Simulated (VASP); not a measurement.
# MoS₂: self-consistent run, by LTBOUNDLIBXC

MoS₂, P6_3/mmc (no. 194), 6 atoms in the cell. SCAN; PAW potentials Mo_sv, S (PBE set).

| LTBOUNDLIBXC | Pressure (GPa) | Gap on the mesh (eV) | Time (s) |
|---|---|---|---|
| default | -0.30 | 1.105 | 255 |
| T | -0.30 | 1.105 | 214 |

## Input of the first row

INCAR:
```
ALGO = Normal ; EDIFF = 1E-7
ENCUT = 520 ; GGA_COMPAT = F
ISIF = 2 ; ISMEAR = 0
LASPH = T ; LCHARG = F
LIBXC1 = MGGA_X_SCAN ; LIBXC2 = MGGA_C_SCAN
LMIXTAU = T ; LREAL = F
LWAVE = F ; METAGGA = LIBXC
NELM = 100 ; PREC = Accurate
SIGMA = 0.02
```

KPOINTS:
```
k-points
0
Gamma
  8 8 2
```

POSCAR:
```
MoS2
1.0
    3.1690000000      0.0000000000      0.0000000000
   -1.5845000000      2.7444345046      0.0000000000
    0.0000000000      0.0000000000     12.3240000000
Mo S
2 4
Direct
    0.6666666667      0.3333333333      0.7500000000
    0.3333333333      0.6666666667      0.2500000000
    0.6666666667      0.3333333333      0.3770000000
    0.3333333333      0.6666666667      0.8770000000
    0.6666666667      0.3333333333      0.1230000000
    0.3333333333      0.6666666667      0.6230000000
```

Commands:
```
cat potpaw_PBE.64/Mo_sv/POTCAR potpaw_PBE.64/S/POTCAR > POTCAR
mpirun -np 1 vasp_std > vasp.out
```

Changes of the last row against the first:
```
+ LTBOUNDLIBXC = True
```

VASP 6.6.1 took 255 s on 1 core (Intel Xeon 6975P-C (Granite Rapids)), a shared host.
